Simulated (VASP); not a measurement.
## MnAs: accuracy against cost in the precision settings and smearing

Aim: find what the precision settings and smearing change for MnAs, and what they cost. The atoms are off their equilibrium sites, so that forces can be compared too. The series runs use r2SCAN. The precision settings tried: PREC = Low; PREC = Medium; PREC = Normal; PREC = Single; PREC = Accurate; LREAL = Auto; ADDGRID = .TRUE.; LASPH = .FALSE.. The smearing tried: ISMEAR = -1, SIGMA = 0.01; ISMEAR = -1, SIGMA = 0.05; ISMEAR = -1, SIGMA = 0.1; ISMEAR = -1, SIGMA = 0.2; ISMEAR = -1, SIGMA = 0.5; ISMEAR = 2, SIGMA = 0.01; ISMEAR = 2, SIGMA = 0.05; ISMEAR = 2, SIGMA = 0.1; ISMEAR = 2, SIGMA = 0.2; ISMEAR = 2, SIGMA = 0.5; ISMEAR = -5. The atoms of the start are displaced at random from the sites of a P6_3/mmc cell.

Program: VASP 6.6.1. Level of theory: r2SCAN, spin-polarised from a ferromagnetic start; plane waves and PAW (Mn_pv, As). Results are calculated unless marked as measured.

The database entry behind the starting cell differs from later determinations by our own check (0.1 to 0.3 % short, probably kX units), so it need not match the best structure at ambient conditions.

**1. Starting point**

The structure is triclinic, space group P1 (No. 1). Conventional cell: a = 3.710 Å, b = 3.710 Å, c = 5.691 Å, α = 90.00°, β = 90.00°, γ = 120.00°. Nearest to Mn lie 6 As at 2.53 to 2.65 Å and 1 Mn at 2.75 Å. Nearest to Mn lie 6 As at 2.52 to 2.62 Å and 1 Mn at 2.75 Å. As has 6 Mn at 2.52 to 2.58 Å nearest. Nearest to As lie 6 Mn at 2.57 to 2.65 Å. Farther neighbours are not listed.

Coordinates:

```xyz
4
Lattice="3.7100 0.0000 0.0000 -1.8550 3.2130 0.0000 0.0000 0.0000 5.6910" Properties=species:S:1:pos:R:3 pbc="T T T"
Mn   -0.0462   -0.0221    0.0249
Mn   -0.0087    0.0037    2.7783
As   -0.0109    2.1285    1.4214
As    1.8663    1.0872    4.2469
```

**2. Precision settings: PREC = Low**

PREC sets the FFT grids, and LREAL, ADDGRID and LASPH trade speed for accuracy. r2SCAN adds the kinetic-energy density, costs more than a GGA and is run with LASPH.

INCAR reads:

```
SYSTEM = MnAs
PREC = Low
ENCUT = 400
EDIFF = 1E-06
NELM = 100
ISMEAR = -1
SIGMA = 0.05
LREAL = .FALSE.
ALGO = Normal
METAGGA = R2SCAN
LASPH = .TRUE.
NBANDS = 31
ISPIN = 2
MAGMOM = 4 4 0 0
LMAXMIX = 4
LORBIT = 11
LWAVE = .FALSE.
LCHARG = .FALSE.
KPAR = 4
ISIF = 2
```

POSCAR reads:

```
MnAs
1.0
    3.7100000000      0.0000000000      0.0000000000
   -1.8550000000      3.2129542480      0.0000000000
    0.0000000000      0.0000000000      5.6910000000
Mn As
2 2
Direct
   -0.0158880000     -0.0068890000      0.0043680000
   -0.0017710000      0.0011670000      0.4881950000
    0.3282850000      0.6624690000      0.2497570000
    0.6722340000      0.3383770000      0.7462510000
```

KPOINTS reads:

```
Automatic mesh
0
Gamma
8 8 5
0 0 0
```

PAW data sets: Mn_pv and As (PBE family, release 64).

The run is started by

```bash
mpirun -np 4 vasp_std
```

The program printed:

```text
[banner, memory and clock lines left out]
running    4 mpi-ranks, on    1 nodes
 distrk:  each k-point on    1 cores,    4 groups
 distr:  one band on    1 cores,    1 groups

 POSCAR found type information on POSCAR MnAs
 POSCAR found :  2 types and       4 ions
|                                                                             |
|               ----> ADVICE to this user running VASP <----                  |
|                                                                             |
|     You enforced a specific xc type in the INCAR file but a different       |
|     [... a line on the potential file left out ...]
|     I HOPE YOU KNOW WHAT YOU ARE DOING!                                     |
|                                                                             |

 LDA part: xc-table for (None), standard interpolation
 POSCAR, INCAR and KPOINTS ok, starting setup
 FFT: planning ... GRIDC
 FFT: planning ... GRID_SOFT
 FFT: planning ... GRID
 WAVECAR not read
 entering main loop
       N       E                     dE             d eps       ncg     rms          rms(c)
DAV:   1     0.283759109489E+03    0.28376E+03   -0.17239E+04 20736   0.110E+03
DAV:   2    -0.506508674283E+02   -0.33441E+03   -0.31780E+03 20634   0.341E+02
DAV:   3    -0.687721701663E+02   -0.18121E+02   -0.17831E+02 23792   0.891E+01
DAV:   4    -0.690414416857E+02   -0.26927E+00   -0.26903E+00 21545   0.109E+01
DAV:   5    -0.690454675834E+02   -0.40259E-02   -0.40258E-02 23814   0.141E+00    0.181E+01
DAV:   6    -0.624645216696E+02    0.65809E+01   -0.26521E+01 21999   0.575E+01    0.206E+01
DAV:   7    -0.605569583064E+02    0.19076E+01   -0.69110E+00 22223   0.301E+01    0.704E+00
DAV:   8    -0.608285167152E+02   -0.27156E+00   -0.44055E-01 22839   0.523E+00    0.446E+00
DAV:   9    -0.608242360285E+02    0.42807E-02   -0.32784E-01 22615   0.678E+00    0.330E+00
DAV:  10    -0.608278809258E+02   -0.36449E-02   -0.11400E-01 22899   0.419E+00    0.143E+00
DAV:  11    -0.608516364493E+02   -0.23756E-01   -0.25995E-02 21999   0.139E+00    0.450E-01
DAV:  12    -0.608526995610E+02   -0.10631E-02   -0.29866E-03 22866   0.382E-01    0.140E-01
DAV:  13    -0.608527374614E+02   -0.37900E-04   -0.46681E-04 22883   0.282E-01    0.826E-02
DAV:  14    -0.608527049896E+02    0.32472E-04   -0.14064E-04 21791   0.159E-01    0.414E-02
DAV:  15    -0.608527331540E+02   -0.28164E-04   -0.30424E-05 22054   0.704E-02    0.113E-02
DAV:  16    -0.608527408253E+02   -0.76713E-05   -0.26784E-06 19556   0.172E-02    0.553E-03
DAV:  17    -0.608527406509E+02    0.17444E-06   -0.73773E-07 11374   0.630E-03
   1 F= -.60852741E+02 E0= -.60847168E+02  d E =-.111452E-01  mag=     7.2106
```

The job ended after 95 s (4 MPI ranks of Intel Xeon 6975P-C (Granite Rapids), shared host; peak memory 1.5 GiB; 6.3 min of CPU time).

Lines that name or quote the potential files are left out of all logs, and their timing lines are given in words.

From OUTCAR (step 2):

```text
ion  position               nearest neighbor table
   1  0.984  0.993  0.004-   3 2.53   3 2.56   4 2.57   4 2.57   3 2.58   4 2.65   2 2.75   2 2.94

  LATTYP: Found a hexagonal cell.
 ALAT       =     3.7100000000
 C/A-ratio  =     1.5339622642

 Subroutine GETGRP returns: Found  1 space group operations
 (whereof  1 operations were pure point group operations)

The static configuration has the point symmetry C_1 .

 Found    162 irreducible k-points:

   k-points           NKPTS =    162   k-points in BZ     NKDIM =    162   number of bands    NBANDS=     31

   dimension x,y,z NGX =    18 NGY =   18 NGZ =   28
   dimension x,y,z NGXF=    24 NGYF=   24 NGZF=   36

   ENCUT  =  400.0 eV  29.40 Ry    5.42 a.u.   6.05  6.05  9.28*2*pi/ulx,y,z

   NELECT =      36.0000    total number of electrons

 k-points in reciprocal lattice and weights: Automatic mesh
   0.00000000  0.00000000  0.00000000       0.003
   0.12500000  0.00000000  0.00000000       0.006
   0.00000000  0.12500000  0.00000000       0.006
  -0.12500000  0.12500000  0.00000000       0.006
   0.25000000  0.00000000  0.00000000       0.006
   0.00000000  0.25000000  0.00000000       0.006
  -0.25000000  0.25000000  0.00000000       0.006
   0.37500000  0.00000000  0.00000000       0.006
   0.00000000  0.37500000  0.00000000       0.006
[...]
0.25000000  0.37500000  0.40000000       0.006
  -0.37500000 -0.37500000  0.40000000       0.006

 average (electrostatic) potential at core
       1 -73.5615       2 -73.5710       3 -52.3033       4 -52.2449

 E-fermi :   6.8952

 spin component 1
 k-point     1 :       0.0000    0.0000    0.0000
  band No.  band energies     occupation
    ...
     15       3.2536      1.00000
     16       3.2605      1.00000
     17       4.0776      1.00000
     18       4.0833      1.00000
     19       5.3947      1.00000
     20       7.2893      0.00038
     21       7.4269      0.00002
     22       8.3758      0.00000
     23       9.3947      0.00000
     24       9.4853      0.00000
    ...

 k-point     2 :       0.1250    0.0000    0.0000
  band No.  band energies     occupation
    ...
     17       4.0101      1.00000
     18       4.0720      1.00000
     19       5.3619      1.00000
     20       6.2304      1.00000
     21       6.8879      0.53608
     22       8.3161      0.00000
     23       8.5549      0.00000
     24       9.5130      0.00000
     25      12.0315      0.00000
     26      13.2894      0.00000
    ...

 k-point     3 :       0.0000    0.1250    0.0000
  band No.  band energies     occupation
    ...
     16       3.3201      1.00000
     17       4.0039      1.00000
     18       4.0764      1.00000
     19       5.3602      1.00000
     20       6.1269      1.00000
     21       6.9877      0.13577
     22       8.3900      0.00000
     23       8.5728      0.00000
     24       9.4368      0.00000
     25      12.0010      0.00000
    ...

 k-point     4 :      -0.1250    0.1250    0.0000
  band No.  band energies     occupation
    ...
     16       3.3207      1.00000
     17       4.0048      1.00000
     18       4.0763      1.00000
     19       5.3615      1.00000
     20       6.1619      1.00000
     21       6.9538      0.23630
     22       8.3614      0.00000
     23       8.5634      0.00000
     24       9.4686      0.00000
     25      12.0147      0.00000
    ...

 k-point     5 :       0.2500    0.0000    0.0000
  band No.  band energies     occupation
    ...
     17       3.8910      1.00000
     18       4.0585      1.00000
     19       4.7475      1.00000
     20       5.2361      1.00000
     21       5.9949      1.00000
     22       6.9601      0.21439
     23       8.5687      0.00000
     24       9.6263      0.00000
     25      11.9042      0.00000
     26      13.1542      0.00000
    ...

 k-point     6 :       0.0000    0.2500    0.0000
  band No.  band energies     occupation
    ...
     17       3.8834      1.00000
     18       4.0624      1.00000
     19       4.6730      1.00000
     20       5.2239      1.00000
     21       6.0614      1.00000
     22       7.0114      0.08902
     23       8.6490      0.00000
     24       9.5594      0.00000
     25      11.9135      0.00000
     26      12.9883      0.00000
    ...

  Total        0.7744113      0.9022378      0.6700219     -0.0387878     -0.0622214     -0.0575524
  in kB       18.2900638     21.3090737     15.8245922     -0.9160915     -1.4695456     -1.3592731
  external PRESSURE =      18.4745766 kB  Pullay stress =       0.0000000 kB

  energy-cutoff  :      400.00
  volume of cell :       67.84
      direct lattice vectors                 reciprocal lattice vectors
     3.710000000  0.000000000  0.000000000     0.269541779  0.155620019  0.000000000
    -1.855000000  3.212954248  0.000000000     0.000000000  0.311240037  0.000000000
     0.000000000  0.000000000  5.691000000     0.000000000  0.000000000  0.175716043

 POSITION                                       TOTAL-FORCE (eV/Angst)
 -----------------------------------------------------------------------------------
      1.80883      3.19082      0.02486         0.475619      0.263185     -0.729319
      3.70126      0.00375      2.77832         0.064198     -0.083188      0.859701
     -0.01094      2.12848      1.42137        -0.206650      0.014564     -0.126408
      1.86630      1.08719      4.24691        -0.333167     -0.194562     -0.003975
 -----------------------------------------------------------------------------------
    total drift:                                0.380307      0.120040      0.005625

  FREE ENERGIE OF THE ION-ELECTRON SYSTEM (eV)
  ---------------------------------------------------
  free  energy   TOTEN  =       -60.8527406509 eV

  energy  without entropy=      -60.8415954862  energy(sigma->0) =      -60.84716807

 total charge
# of ion       s       p       d       tot
------------------------------------------
    1        0.300   6.251   4.987  11.539
    2        0.304   6.258   4.991  11.554
    3        1.232   1.606   0.049   2.887
    4        1.237   1.571   0.042   2.850
--------------------------------------------------
tot          3.073  15.687  10.070  28.830

 magnetization (x)
# of ion       s       p       d       tot
------------------------------------------
    1        0.042   0.034   3.653   3.729
    2        0.042   0.035   3.622   3.699
    3        0.017  -0.188   0.010  -0.160
    4        0.020  -0.199   0.008  -0.171
--------------------------------------------------
tot          0.122  -0.318   7.293   7.097

[... 6 further parts left out ...]
```

The magnetic state follows from one typed start and may not be the lowest. The k-mesh is coarse for a metal. The PAW data sets were made with PBE, which is usual practice but a small mismatch for other functionals.

This step gave:

```
SCF cycles                                        : 17
electrons                                         : 36
bands                                             : 31
irreducible k-points                              : 162
symmetry operations                               : 1
free energy (TOTEN)                               : -60.8527 eV
energy at zero smearing                           : -60.8472 eV
Fermi energy                                      : 6.895 eV
pressure                                          : 1.847 GPa
moment of the cell, from the last line of the log : 7.211 μB
metallic                                          : yes
```

Spin moment in the PAW sphere by atom:

```tsv
atom	spin moment in the PAW sphere (μB)
Mn1	3.73
Mn2	3.70
As3	-0.16
As4	-0.17
```

The series starts at -15.2118 eV an atom and 1.85 GPa, after 17 cycles in 95 s.

**3. Precision settings: PREC = Medium**

INCAR: that of step 2 with these lines changed.

```diff
@@ -1,3 +1,3 @@
 SYSTEM = MnAs
-PREC = Low
+PREC = Medium
 ENCUT = 400
```

POSCAR is that of step 2.

KPOINTS is that of step 2.

The run is started by

```bash
mpirun -np 4 vasp_std
```

The program printed:

```text
[banner, memory and clock lines left out]
running    4 mpi-ranks, on    1 nodes
[...]
[... a notice as in an earlier step ...]

 LDA part: xc-table for (None), standard interpolation
 POSCAR, INCAR and KPOINTS ok, starting setup
[...]
entering main loop
       N       E                     dE             d eps       ncg     rms          rms(c)
DAV:   1     0.283758410301E+03    0.28376E+03   -0.17239E+04 20736   0.110E+03
DAV:   2    -0.506517281722E+02   -0.33441E+03   -0.31780E+03 20634   0.341E+02
DAV:   3    -0.687731434734E+02   -0.18121E+02   -0.17831E+02 23792   0.891E+01
DAV:   4    -0.690424323801E+02   -0.26929E+00   -0.26905E+00 21545   0.109E+01
[...]
DAV:  15    -0.608350120966E+02   -0.27832E-04   -0.30274E-05 21973   0.701E-02    0.115E-02
DAV:  16    -0.608350202239E+02   -0.81273E-05   -0.26609E-06 19648   0.170E-02    0.562E-03
DAV:  17    -0.608350200910E+02    0.13292E-06   -0.74697E-07 11402   0.629E-03
   1 F= -.60835020E+02 E0= -.60829429E+02  d E =-.111822E-01  mag=     7.2122
```

Run time: 97 s. Hardware: 4 MPI ranks; peak memory 1.5 GiB; 6.4 min of CPU time.

Parts of OUTCAR (step 3):

```text
  Total        0.7390012      0.9761771      0.5735214     -0.0746427     -0.0561039     -0.0746325
  in kB       17.4537486     23.0553731     13.5454420     -1.7629123     -1.3250629     -1.7626731
  external PRESSURE =      18.0181879 kB  Pullay stress =       0.0000000 kB

 POSITION                                       TOTAL-FORCE (eV/Angst)
 -----------------------------------------------------------------------------------
      1.80883      3.19082      0.02486         0.373535      0.201872     -0.640716
      3.70126      0.00375      2.77832         0.069172     -0.050581      0.744500
     -0.01094      2.12848      1.42137        -0.161098      0.028121     -0.109038
      1.86630      1.08719      4.24691        -0.281609     -0.179413      0.005255
 -----------------------------------------------------------------------------------
    total drift:                                0.192923      0.073246     -0.042481

  FREE ENERGIE OF THE ION-ELECTRON SYSTEM (eV)
  ---------------------------------------------------
  free  energy   TOTEN  =       -60.8350200910 eV

  energy  without entropy=      -60.8238378739  energy(sigma->0) =      -60.82942898

 magnetization (x)
# of ion       s       p       d       tot
------------------------------------------
    1        0.042   0.034   3.653   3.729
    2        0.042   0.035   3.623   3.700
    3        0.017  -0.187   0.010  -0.159
    4        0.020  -0.199   0.008  -0.170
--------------------------------------------------
tot          0.122  -0.317   7.294   7.099

[... 2 parts as in an earlier step ...]

[... 1 further part left out ...]
[key lines of the parts left out:]
E-fermi :   6.8962
```

Against the first of the series the energy moves by +4.43 meV an atom and the pressure by -0.05 GPa, after 17 cycles in 97 s.

**4. Precision settings: PREC = Normal**

INCAR: that of step 3 with these lines changed.

```diff
@@ -1,3 +1,3 @@
 SYSTEM = MnAs
-PREC = Medium
+PREC = Normal
 ENCUT = 400
```

POSCAR is that of step 3.

KPOINTS is that of step 3.

The run is started by

```bash
mpirun -np 4 vasp_std
```

The program printed:

```text
[... set-up lines as in an earlier step ...]
 entering main loop
       N       E                     dE             d eps       ncg     rms          rms(c)
DAV:   1     0.283760680232E+03    0.28376E+03   -0.17239E+04 20736   0.110E+03
DAV:   2    -0.506501403312E+02   -0.33441E+03   -0.31780E+03 20634   0.341E+02
DAV:   3    -0.687716287852E+02   -0.18121E+02   -0.17831E+02 23792   0.891E+01
DAV:   4    -0.690409188567E+02   -0.26929E+00   -0.26905E+00 21545   0.109E+01
[...]
DAV:  17    -0.608270137078E+02    0.12845E-05   -0.68613E-07 11199   0.591E-03    0.186E-03
DAV:  18    -0.608270160952E+02   -0.23874E-05   -0.16231E-07 10709   0.328E-03    0.754E-04
DAV:  19    -0.608270157201E+02    0.37516E-06   -0.22256E-08 10499   0.118E-03
   1 F= -.60827016E+02 E0= -.60821404E+02  d E =-.112225E-01  mag=     7.2131
```

It took 1.8 min on 4 MPI ranks; peak memory 1.5 GiB.

OUTCAR, selected parts (step 4):

```text
  Total        0.6756142      0.9403650      0.4720789     -0.0716402     -0.0447617     -0.0208413
  in kB       15.9566709     22.2095628     11.1495709     -1.6919996     -1.0571817     -0.4922294
  external PRESSURE =      16.4386015 kB  Pullay stress =       0.0000000 kB

 POSITION                                       TOTAL-FORCE (eV/Angst)
 -----------------------------------------------------------------------------------
      1.80883      3.19082      0.02486         0.281269      0.141898     -0.677867
      3.70126      0.00375      2.77832         0.086831     -0.020844      0.733112
     -0.01094      2.12848      1.42137        -0.126712      0.041306     -0.085447
      1.86630      1.08719      4.24691        -0.241388     -0.162359      0.030203
 -----------------------------------------------------------------------------------
    total drift:                                0.031211      0.006760     -0.147388

  FREE ENERGIE OF THE ION-ELECTRON SYSTEM (eV)
  ---------------------------------------------------
  free  energy   TOTEN  =       -60.8270157201 eV

  energy  without entropy=      -60.8157932456  energy(sigma->0) =      -60.82140448

 magnetization (x)
# of ion       s       p       d       tot
------------------------------------------
    1        0.042   0.034   3.653   3.730
    2        0.042   0.035   3.623   3.701
    3        0.017  -0.187   0.010  -0.159
    4        0.020  -0.199   0.008  -0.171
--------------------------------------------------
tot          0.122  -0.317   7.295   7.100

[... 2 parts as in an earlier step ...]

[... 1 further part left out ...]
[key lines of the parts left out:]
E-fermi :   6.8966
```

Against the first of the series the energy moves by +6.44 meV an atom and the pressure by -0.20 GPa, after 19 cycles in 1.8 min.

[end of part 1 of 4]

[Lines on the potential files, build, host, timing and source positions are cut from VASP's logs without a mark.]

[Logs are printed without paths, hosts, clocks, repeated set-up lines and the standing remarks that a program may print on its own settings, such as how far it seeks lower states.]

[Hosts, paths, dates, database ids (printed as entryN), source tags and the programs' standing remarks are cut or masked in the printed files.]

[A measured line is paired with the nearest computed mode of its activity, which favours agreement.]

[In band tables of VASP the shares of atoms and orbitals are scaled to a sum of 1 inside the atoms' spheres.]
